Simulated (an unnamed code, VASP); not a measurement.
NbVRe in VASP and in the unnamed code

INCAR

```
PREC = Accurate ; ENCUT = 520
EDIFF = 1E-6 ; ISMEAR = 0
SIGMA = 0.1 ; LREAL = False
LASPH = True ; NELM = 150
ALGO = Normal ; ISIF = 2
LWAVE = False ; LCHARG = True
ISPIN = 2 ; MAGMOM = 0 2 0
LORBIT = 11 ; LMAXMIX = 4
GGA = PS ; LELF = True
LVHAR = True ; NBANDS = 28
```

Contents of KPOINTS:

```
Automatic mesh
0
Gamma
  8 8 8
```

File POSCAR:

```
NbVRe
1.0
    0.0000000000      2.2676350000      6.5764190000
    1.5665420000      0.0000000000      6.5764190000
    1.5665420000      2.2676350000      0.0000000000
Nb V Re
1 1 1
Direct
    0.9989510000      0.9989510000      0.0010490000
    0.3272980000      0.3272980000      0.6727020000
    0.6737510000      0.6737510000      0.3262490000
```

Input for the unnamed code:

```yaml
crystal:
  lattice:
    - [0.0, 2.267635, 6.576419]
    - [1.566542, 0.0, 6.576419]
    - [1.566542, 2.267635, 0.0]
  atoms:
    - { symbol: Nb, position: [0.998951, 0.998951, 0.001049] }
    - { symbol: V, position: [0.327298, 0.327298, 0.672702], spin: 2.0 }
    - { symbol: Re, position: [0.673751, 0.673751, 0.326249] }
basis:
  ecutwfc: 420
kpoints:
  mp_grid: { grid: [8, 8, 8] }
hamiltonian:
  xc: pbesol
scf:
  occupations: { method: gaussian, width: 0.1 }
  lower_state_search: "off"
output:
  forces: true
  stress: true
  eigenvalues: true
  populations: true
magnetization:
  spin_polarized: true
```

Alike in both runs: task single point; functional PBEsol; k mesh 8 × 8 × 8; occupations gaussian, width 0.1 eV; collinear spin.

|  | VASP | unnamed code |
| --- | --- | --- |
| version | VASP 6.6.1 | unnamed code |
| potentials or method | VASP PAW PBE potentials, release 64 (Nb_sv, V_sv, Re), cutoff 520 eV | scalar-relativistic, plane waves, PAW |
| valence electrons in the cell | 33 | 41 |

|  | VASP | unnamed code | unnamed code less VASP |
| --- | --- | --- | --- |
| gap on the k mesh at the Fermi level (eV) | none | none | - |
| pressure (GPa) | -9.8 | -9.6 | +0.18 |
| traceless stress, the component that is largest in VASP (GPa) | 0.63 | 0.64 | +0.007 |
| rms of the force components (eV/Å) | 0.083 | 0.082 | -0.0005 |
| net moment per atom (μB) | 0.00 | 0.00 | 0.000 |

VASP's potentials were made for PBE, not for PBEsol. Atom by atom the forces differ by 0.004 eV/Å (rms over components). A gap of «none» marks a metal or a gap that the smearing closes. VASP's potentials hold 33 valence electrons a cell and the unnamed code's 41, so a difference there can come from the potentials and not from the codes. The unnamed code's warnings: seeded moment not kept.

Neither program's run includes spin-orbit coupling.

Time and hardware:

|  | VASP | unnamed code |
| --- | --- | --- |
| wall time | not given | 18 s |
| run on | 1 core | 1 thread |
| processor | AMD EPYC 9R45 (Zen 5) | not recorded |
| launch command | `mpirun -np 1 vasp_std > vasp.out` | `dft run input.yaml --threads 1 --pin off --max-ram 1331MiB --backend cpu --events-out ev --progress --plain --runs-dir out` |

Each time is that of a single run on a shared host, so it is rough. A time includes anything else that the run computed. The unnamed code was a development build.
